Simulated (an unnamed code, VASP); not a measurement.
# Cross-check of SnSO4 (Pnma (measured, COD) SnSO4, displaced supercell) between VASP and the unnamed code

Wanted: the spread between two codes on one cell, functional and k mesh. Of the first pair: The structure shown is the start of the unnamed-code relaxation below; VASP solves that cell, so the two are compared at the walk's first step.

Program: the unnamed code. Level of theory: plane waves, with VASP 6.6.1 beside it; PBEsol. Results are calculated unless marked as measured.

**1. Starting point**

The cell holds 96 atoms: 16 Sn, 16 S and 64 O. Cell: a = 8.799 Å, b = 10.638 Å, c = 14.230 Å, α = 90.0°, β = 90.0°, γ = 90.0°. It derives from SnSO4 (Pnma (measured, COD)), repeated 1×2×2. As first built, before any earlier steps moved the atoms or strained the cell (in the runner's words): Pnma (measured, COD) SnSO4 (cell 8.799, 5.319, 7.115, 90, 90, 90), 1 x 2 x 2 conventional cells; every coordinate displaced by a Gaussian of 0.02 A.

**2. The unnamed code: relaxation, PBEsol**

The unnamed code runs on its default PAW (the set named soft_2) files.

The two programs are compared at the cell with which this relaxation starts, whose forces are those of its first step.

input.yaml reads:

```yaml
crystal:
  lattice:
    - [8.799, 0.0, 0.0]
    - [0.0, 10.638, 0.0]
    - [0.0, 0.0, 14.23]
  atoms:
    - { symbol: Sn, position: [0.2079, 0.12513, 0.11014] }
    - { symbol: Sn, position: [0.29312, 0.37618, 0.36109] }
    - { symbol: Sn, position: [0.79318, 0.37193, 0.39021] }
    - { symbol: Sn, position: [0.70755, 0.12425, 0.14226] }
    - { symbol: S, position: [0.06547, 0.12305, 0.35047] }
    - { symbol: S, position: [0.43275, 0.37384, 0.0966] }
    - { symbol: S, position: [0.93046, 0.37603, 0.15302] }
    - { symbol: S, position: [0.56901, 0.12143, 0.4015] }
    - { symbol: O, position: [0.91525, 0.12195, 0.29802] }
    - { symbol: O, position: [0.58266, 0.37505, 0.04693] }
    - { symbol: O, position: [0.07947, 0.37536, 0.20111] }
    - { symbol: O, position: [0.41432, 0.12343, 0.4518] }
    - { symbol: O, position: [0.19168, 0.12516, 0.27658] }
    - { symbol: O, position: [0.30816, 0.37472, 0.02579] }
    - { symbol: O, position: [0.80513, 0.37357, 0.22256] }
    - { symbol: O, position: [0.69181, 0.12543, 0.4751] }
    - { symbol: O, position: [0.08802, 0.00817, 0.40923] }
    - { symbol: O, position: [0.41627, 0.49053, 0.16083] }
    - { symbol: O, position: [0.91222, 0.25939, 0.09132] }
    - { symbol: O, position: [0.5867, 0.23775, 0.34172] }
    - { symbol: O, position: [0.91054, 0.4886, 0.09223] }
    - { symbol: O, position: [0.59013, 0.01213, 0.34111] }
    - { symbol: O, position: [0.08873, 0.23804, 0.41067] }
    - { symbol: O, position: [0.41307, 0.25994, 0.15907] }
    - { symbol: Sn, position: [0.21071, 0.12343, 0.61061] }
    - { symbol: Sn, position: [0.29146, 0.37426, 0.86085] }
    - { symbol: Sn, position: [0.7938, 0.37508, 0.88744] }
    - { symbol: Sn, position: [0.70955, 0.12076, 0.64068] }
    - { symbol: S, position: [0.06937, 0.12634, 0.84909] }
    - { symbol: S, position: [0.43141, 0.37232, 0.59979] }
[... 60 atom lines left out ...]
    - { symbol: O, position: [0.91762, 0.75886, 0.59057] }
    - { symbol: O, position: [0.58611, 0.73898, 0.84185] }
    - { symbol: O, position: [0.91109, 0.98755, 0.591] }
    - { symbol: O, position: [0.58705, 0.511, 0.8418] }
    - { symbol: O, position: [0.08834, 0.74126, 0.90795] }
    - { symbol: O, position: [0.41009, 0.76468, 0.66064] }
kpoints:
  mp_grid: { grid: [1, 1, 1] }
hamiltonian:
  xc: pbesol
scf:
  occupations: { method: fermi_dirac, width: 0.05 }
output:
  forces: true
relax:
  f_tol: 0.05
  max_steps: 150
  cell: {}
```

On the command line:

```
$ dft run input.yaml --threads 4 --pin off --max-ram 8192MiB --backend cpu --events-out ev --progress --plain --runs-dir out
```

Numbers of over 12 decimals in the logs are rounded to 6 here.

What it wrote:

```text
Engine: dft, x86_64-unknown-linux-gnu
Pseudopotentials: kind: paw
Pseudopotential: Sn, paw, valence charge 14, recommended cutoff 420 eV (normal), Sn.paw
Pseudopotential: S, paw, valence charge 6, recommended cutoff 420 eV (normal), S.paw
Pseudopotential: O, paw, valence charge 6, recommended cutoff 420 eV (normal), O.paw
Functional definition: PBEsol
  exchange = pbesol_x
  correlation = pbesol_c
Crystal: 96 atoms, lattice volume = 1331.982 Å³
Basis set: ecut = 420 eV, 25989 PW (Γ), exchange–correlation on 120×144×192 points (8 copies of the dense FFT grid, shifted against one another)
Bands: 448, of which v1, the nominal top of the filled ones, is band 352 counted from 1 (351 counted from 0)
Symmetry: 1 space group operations
Space group: P1 (ITA 1), of the structure as read, at distance tolerance 1.1e-4 Å
k-points: 1
Non-local potential: Sn, projectors of the file, l = 0: 2, l = 1: 2, l = 2: 2, l = 3: 2
Non-local potential: S, projectors of the file, l = 0: 2, l = 1: 2, l = 2: 2
Non-local potential: O, projectors of the file, l = 0: 2, l = 1: 2, l = 2: 1
PAW form: soft (Blöchl's): semilocal exchange-correlation on the pseudo side does not see the compensation charge
PAW frozen core: Sn, regenerated for the run's functional, and the local potential with it (the file was generated under x = pbe(κ = 0.804, μ = 0.219515), c = pbe(β = 0.066725))
PAW frozen core: S, regenerated for the run's functional, and the local potential with it (the file was generated under x = pbe(κ = 0.804, μ = 0.219515), c = pbe(β = 0.066725))
PAW frozen core: O, regenerated for the run's functional, and the local potential with it (the file was generated under x = pbe(κ = 0.804, μ = 0.219515), c = pbe(β = 0.066725))
PAW one-centre angular grid: Sn, 590 points (default); XC on 64 Gauss nodes
PAW one-centre angular grid: S, 110 points (default); XC on 64 Gauss nodes
PAW one-centre angular grid: O, 110 points (default); XC on 64 Gauss nodes
Initial density: superposition of atomic densities (neutral atoms: chi_scale 0, normalization atom), corrected by the library's trained network
Initial wavefunctions: pseudopotential atomic-orbital guess
Functional: x = pbesol(κ = 0.804, μ = 0.123457), c = pbesol(β = 0.046)
SCF iter   1: F=—  HF=-145219.803716 eV  |F-HF|=—  |Δ(HF+E_count)|=         —  Δρ=1.09e-2  dr2=1.27e0  ethr=1.77e-3  ⟨swp⟩=5.0  Hψ=1962  notcnv=0  defer=52
preconditioner: auto → Resta (q_TF=auto, 2.453 Å⁻¹)  ε∞=3.5  [insulator: Δε(μ)=3.581 eV  Ē_g=17.069 eV  σ=0.050 eV  W_gap=1.00  n_scr=336 (ndim 8)  ℏωp=27.0 eV  f_vac=0.037  D(μ)=0.00/eV (n_scr^D=0)  ε∞_Penn≈3.5]
SCF iter   2: F=—  HF=-145219.425704 eV  |F-HF|=—  |Δ(HF+E_count)|=   3.78e-1  Δρ=2.02e-3  dr2=6.39e-2  ethr=1.81e-4  ⟨swp⟩=3.0  Hψ=725  notcnv=0  defer=89
SCF iter   3: F=—  HF=-145219.448082 eV  |F-HF|=—  |Δ(HF+E_count)|=   2.24e-2  Δρ=9.86e-4  dr2=1.40e-2  ethr=9.08e-6  ⟨swp⟩=3.0  Hψ=857  notcnv=0  defer=89
SCF iter   4: F=—  HF=-145219.454110 eV  |F-HF|=—  |Δ(HF+E_count)|=   6.03e-3  Δρ=3.82e-4  dr2=1.62e-3  ethr=1.99e-6  ⟨swp⟩=2.0  Hψ=568  notcnv=0  defer=89
SCF iter   5: F=—  HF=-145219.454694 eV  |F-HF|=—  |Δ(HF+E_count)|=   5.85e-4  Δρ=2.17e-4  dr2=5.34e-4  ethr=2.30e-7  ⟨swp⟩=2.0  Hψ=710  notcnv=0  defer=89
SCF iter   6: F=—  HF=-145219.454725 eV  |F-HF|=—  |Δ(HF+E_count)|=   3.04e-5  Δρ=4.21e-5  dr2=2.02e-5  ethr=7.59e-8  ⟨swp⟩=2.0  Hψ=699  notcnv=0  defer=89
SCF iter   7: F=—  HF=-145219.455499 eV  |F-HF|=—  |Δ(HF+E_count)|=   7.74e-4  Δρ=2.30e-5  dr2=6.04e-6  ethr=2.87e-9  ⟨swp⟩=2.0  Hψ=710  notcnv=0  defer=89
SCF iter   8: F=—  HF=-145219.455499 eV  |F-HF|=—  |Δ(HF+E_count)|=   4.32e-7  Δρ=7.00e-6  dr2=5.42e-7  ethr=8.58e-10  ⟨swp⟩=2.0  Hψ=710  notcnv=0  defer=89
SCF iter   9: F=-145219.455499 eV  HF=-145219.455499 eV  |F-HF|=1.77e-8  |Δ(HF+E_count)|=   1.71e-7  Δρ=2.12e-6  dr2=5.32e-8  ethr=1.42e-11  ⟨swp⟩=4.0  Hψ=1365  notcnv=0
SCF 1 converged in 9 iterations: F = -145219.455499 eV  dr2 = 5.32e-8
  greatest PAW one-centre occupation: 0.994 electrons in one spin orbital (limit 2), on the Sn atom at site 75 (counted from 0), in its partial waves of l = 2
relax step   1: F+E_penalty+E_count = -145219.45549872 eV  Δ(F+E_penalty+E_count) = +0.000e0 eV  max|allowed force component| = 4.048e0 eV/Å  Δτ_max = 0.0000 Å  P = -4.443 GPa  Ω = 1331.982 Å³  (9 SCF iters, dr2 threshold 1.00e-7 eV, accepted)
Crystal: 96 atoms, lattice volume = 1264.424 Å³
Basis set: ecut = 420 eV, 24757 PW (Γ), exchange–correlation on 120×144×192 points (8 copies of the dense FFT grid, shifted against one another)
Initial density: handed on by an earlier stage of this run
Initial wavefunctions: those handed on with the density
iter 1 solved again at ethr=6.02e-4 eV; its pass at ethr=3.10e-3 eV (dr2=4.24e0 eV) is discarded
[...]
atom  93  O      0.00437044    -0.00186467    -0.00630193
  atom  94  O     -0.00315213     0.00342216    -0.00559098
  atom  95  O     -0.00248990    -0.00257841     0.00188249
  atom  96  O      0.00426668     0.00338006     0.00380529
  max |Σ_I F_I| component: 1.21e-6 eV/Å
--- Stress (GPa, compression-positive) ---
       -0.032704      -0.000332      -0.000031
       -0.000332       0.009706      -0.002659
       -0.000031      -0.002659       0.011963
  P = ⅓ Tr σ = -0.0037 GPa (-0.037 kbar)
--- Relaxed structure (9 steps of the walk, 9 accepted, 2 SCFs on fresh bases) ---
  F+E_penalty+E_count = -145223.38760969 eV   max|allowed force component| = 2.433e-2 eV/Å   (the final SCF, on the basis selected at the relaxed cell)
  cell:  # Å, volume = 1344.0369 Å³
    - [8.724650, -0.000437826, -0.000138523]
    - [-0.000529332, 10.864243, 0.0010565]
    - [-0.000224024, 0.00141323, 14.179592]
  atoms:
    - { symbol: Sn, position: [0.223590, 0.124736, 0.100607] }
    - { symbol: Sn, position: [0.277167, 0.374695, 0.350802] }
    - { symbol: Sn, position: [0.777255, 0.374965, 0.399640] }
    - { symbol: Sn, position: [0.723516, 0.124986, 0.149607] }
    - { symbol: S, position: [0.075952, 0.124755, 0.334324] }
    - { symbol: S, position: [0.424826, 0.374759, 0.084374] }
    - { symbol: S, position: [0.924765, 0.374881, 0.165863] }
    - { symbol: S, position: [0.575948, 0.124929, 0.415915] }
    - { symbol: O, position: [0.921729, 0.124545, 0.293512] }
    - { symbol: O, position: [0.579092, 0.374721, 0.043637] }
    - { symbol: O, position: [0.079007, 0.375067, 0.206629] }
    - { symbol: O, position: [0.421730, 0.125154, 0.456721] }
    - { symbol: O, position: [0.201856, 0.124876, 0.262400] }
    - { symbol: O, position: [0.299004, 0.374801, 0.012398] }
    - { symbol: O, position: [0.798907, 0.374712, 0.237820] }
    - { symbol: O, position: [0.701845, 0.124754, 0.487837] }
    - { symbol: O, position: [0.097108, 0.012785, 0.395290] }
    - { symbol: O, position: [0.403872, 0.486818, 0.145260] }
    - { symbol: O, position: [0.903922, 0.262790, 0.104988] }
    - { symbol: O, position: [0.597153, 0.236912, 0.354959] }
    - { symbol: O, position: [0.903545, 0.486880, 0.104931] }
    - { symbol: O, position: [0.596667, 0.012839, 0.355032] }
    - { symbol: O, position: [0.096712, 0.236883, 0.395163] }
    - { symbol: O, position: [0.403738, 0.262727, 0.145294] }
    - { symbol: Sn, position: [0.223519, 0.124666, 0.600604] }
    - { symbol: Sn, position: [0.277195, 0.374697, 0.850575] }
    - { symbol: Sn, position: [0.777080, 0.374931, 0.899549] }
    - { symbol: Sn, position: [0.723591, 0.124852, 0.649651] }
    - { symbol: S, position: [0.075951, 0.124795, 0.834343] }
    - { symbol: S, position: [0.424544, 0.374798, 0.584413] }
    - { symbol: S, position: [0.924590, 0.374890, 0.665876] }
    - { symbol: S, position: [0.575970, 0.124820, 0.915915] }
    - { symbol: O, position: [0.921713, 0.124844, 0.793556] }
    - { symbol: O, position: [0.578657, 0.374821, 0.543478] }
    - { symbol: O, position: [0.078732, 0.374988, 0.706784] }
    - { symbol: O, position: [0.421788, 0.124702, 0.956770] }
    - { symbol: O, position: [0.201827, 0.124874, 0.762413] }
    - { symbol: O, position: [0.298478, 0.374797, 0.512572] }
    - { symbol: O, position: [0.798568, 0.374759, 0.737739] }
    - { symbol: O, position: [0.701940, 0.124783, 0.987804] }
[...]
- { symbol: Sn, position: [0.223495, 0.624641, 0.100678] }
    - { symbol: Sn, position: [0.277026, 0.874712, 0.350557] }
    - { symbol: Sn, position: [0.777028, 0.874988, 0.399658] }
    - { symbol: Sn, position: [0.723399, 0.624865, 0.149651] }
    - { symbol: S, position: [0.076026, 0.624764, 0.334366] }
    - { symbol: S, position: [0.424516, 0.874805, 0.084332] }
    - { symbol: S, position: [0.924473, 0.874817, 0.165935] }
    - { symbol: S, position: [0.575962, 0.624819, 0.415909] }
[...]
- { symbol: Sn, position: [0.223416, 0.624766, 0.600703] }
    - { symbol: Sn, position: [0.277055, 0.874669, 0.850756] }
    - { symbol: Sn, position: [0.777006, 0.874956, 0.899597] }
    - { symbol: Sn, position: [0.723507, 0.624984, 0.649549] }
    - { symbol: S, position: [0.075916, 0.624727, 0.834408] }
    - { symbol: S, position: [0.424710, 0.874777, 0.584355] }
    - { symbol: S, position: [0.924722, 0.874808, 0.665937] }
    - { symbol: S, position: [0.575864, 0.624928, 0.915880] }
[...]
- { symbol: O, position: [0.097096, 0.512723, 0.895341] }
    - { symbol: O, position: [0.403757, 0.986831, 0.645236] }
    - { symbol: O, position: [0.903754, 0.762772, 0.605024] }
    - { symbol: O, position: [0.597030, 0.736873, 0.854884] }
    - { symbol: O, position: [0.903717, 0.986855, 0.605025] }
    - { symbol: O, position: [0.596646, 0.512781, 0.855064] }
    - { symbol: O, position: [0.096682, 0.736801, 0.895315] }
    - { symbol: O, position: [0.403626, 0.762753, 0.645288] }
```

Elapsed: 2.3 min, on 4 threads of Intel Xeon Platinum 8259CL at 2.50GHz (Skylake/Cascade Lake), shared host; peak memory 2 GiB.

The column dr2 measures how far the density is from self-consistency, as an energy; F and HF (Harris–Foulkes) agree once it is small.

**3. VASP: single point, PBEsol, start cell, pair 1**

The same cell, functional, mesh and smearing now go to VASP, with its own data sets.

Lines of VASP's logs that name or quote its potential files are left out.

INCAR reads:

```
SYSTEM = SnSO4
PREC = Accurate
ENCUT = 520
EDIFF = 1E-06
NELM = 120
ISMEAR = -1
SIGMA = 0.05
LREAL = Auto
ALGO = Normal
GGA = PS
NBANDS = 424
LORBIT = 11
LWAVE = .FALSE.
LCHARG = .FALSE.
ISIF = 2
LASPH = .TRUE.
GGA_COMPAT = .FALSE.
EFERMI = MIDGAP
NCORE = 2
```

POSCAR reads:

```
SnSO4
1.0
    8.7990000000      0.0000000000      0.0000000000
    0.0000000000     10.6380000000      0.0000000000
    0.0000000000      0.0000000000     14.2300000000
Sn S O
16 16 64
Direct
    0.2078986248      0.1251269036      0.1101405481
    0.2931242187      0.3761797330      0.3610892481
    0.7931810433      0.3719308141      0.3902108222
    0.7075463121      0.1242526791      0.1422628250
    0.2107057620      0.1234254559      0.6106113844
    0.2914649392      0.3742620793      0.8608503162
    0.7937947494      0.3750799022      0.8874420239
    0.7095465394      0.1207557812      0.6406816585
    0.2060575065      0.6253995112      0.1107378777
    0.2928287305      0.8765745441      0.3617498243
    0.7932946926      0.8763207370      0.3873998595
    0.7057506535      0.6247320925      0.1429796205
    0.2081713831      0.6275333709      0.6104427266
    0.2939765882      0.8748636962      0.8610400562
    0.7917831572      0.8726358338      0.8892902319
    0.7099670417      0.6254559128      0.6375193254
    0.0654733492      0.1230494454      0.3504708363
    0.4327537220      0.3738390675      0.0965987351
    0.9304580066      0.3760293288      0.1530217850
    0.5690078418      0.1214326001      0.4014968377
    0.0693715195      0.1263395375      0.8490934645
    0.4314126605      0.3723162249      0.5997891778
    0.9335947267      0.3796484302      0.6535418131
    0.5736447324      0.1253055086      0.9016514406
    0.0702011592      0.6243090807      0.3461208714
    0.4272644619      0.8784921978      0.0955024596
    0.9323445846      0.8761045309      0.1518271258
    0.5724855097      0.6231622485      0.4037385805
    0.0690873963      0.6225700320      0.8460295151
    0.4332992385      0.8723726264      0.5965284610
[... 60 atom lines left out ...]
    0.9176156381      0.7588644482      0.5905692200
    0.5861120582      0.7389828915      0.8418482080
    0.9110921696      0.9875540515      0.5909978918
    0.5870553472      0.5109983080      0.8417990162
    0.0883395840      0.7412577552      0.9079479972
    0.4100920559      0.7646832111      0.6606394940
```

KPOINTS reads:

```
Automatic mesh
0
Gamma
1 1 1
0 0 0
```

PAW data sets: Sn_d, S and O (PBE family, release 64).

On the command line:

```
$ mpirun -np 8 vasp_gam
```

What it wrote:

```text
[banner, memory and clock lines left out]
running    8 mpi-ranks, on    1 nodes
[...]
|                                                                             |
|               ----> ADVICE to this user running VASP <----                  |
|                                                                             |
|     You enforced a specific xc type in the INCAR file but a different       |
|     [... a line on the potential file left out ...]
|     I HOPE YOU KNOW WHAT YOU ARE DOING!                                     |
|                                                                             |

 LDA part: xc-table for (Slater+PW92), standard interpolation
 POSCAR, INCAR and KPOINTS ok, starting setup
[...]
entering main loop
       N       E                     dE             d eps       ncg     rms          rms(c)
DAV:   1     0.175443801515E+05    0.17544E+05   -0.30077E+05   856   0.231E+03
DAV:   2     0.309985806867E+04   -0.14445E+05   -0.13940E+05  1000   0.722E+02
DAV:   3    -0.248772598658E+03   -0.33486E+04   -0.31356E+04   992   0.309E+02
DAV:   4    -0.664028931297E+03   -0.41526E+03   -0.40564E+03  1000   0.111E+02
[...]
DAV:  14    -0.604495715213E+03   -0.70359E-04   -0.14805E-04  1040   0.325E-02    0.561E-02
DAV:  15    -0.604495719735E+03   -0.45225E-05   -0.42789E-05  1168   0.162E-02    0.186E-02
DAV:  16    -0.604495719753E+03   -0.17753E-07   -0.57731E-06   880   0.541E-03
   1 F= -.60449572E+03 E0= -.60449572E+03  d E =-.180324E-14
```

Parts of OUTCAR (step 3):

```text
  FREE ENERGIE OF THE ION-ELECTRON SYSTEM (eV)
  ---------------------------------------------------
  free  energy   TOTEN  =      -604.4957197529 eV

  energy  without entropy=     -604.4957197529  energy(sigma->0) =     -604.49571975
```

The run ends at a pressure of -4.89 GPa, with forces up to 5.1 eV/Å.

(Part 1 of 2 ends here.)

[Lines on the potential files, build, host, timing and source positions are cut from VASP's logs without a mark.]

[Logs are printed without paths, hosts, clocks, repeated set-up lines and the standing remarks that a program may print on its own settings, such as how far it seeks lower states.]

[Hosts, paths, dates, database ids (printed as entryN), source tags and the programs' standing remarks are cut or masked in the printed files.]

[VASP runs that did not converge can be left out without a line of their own.]
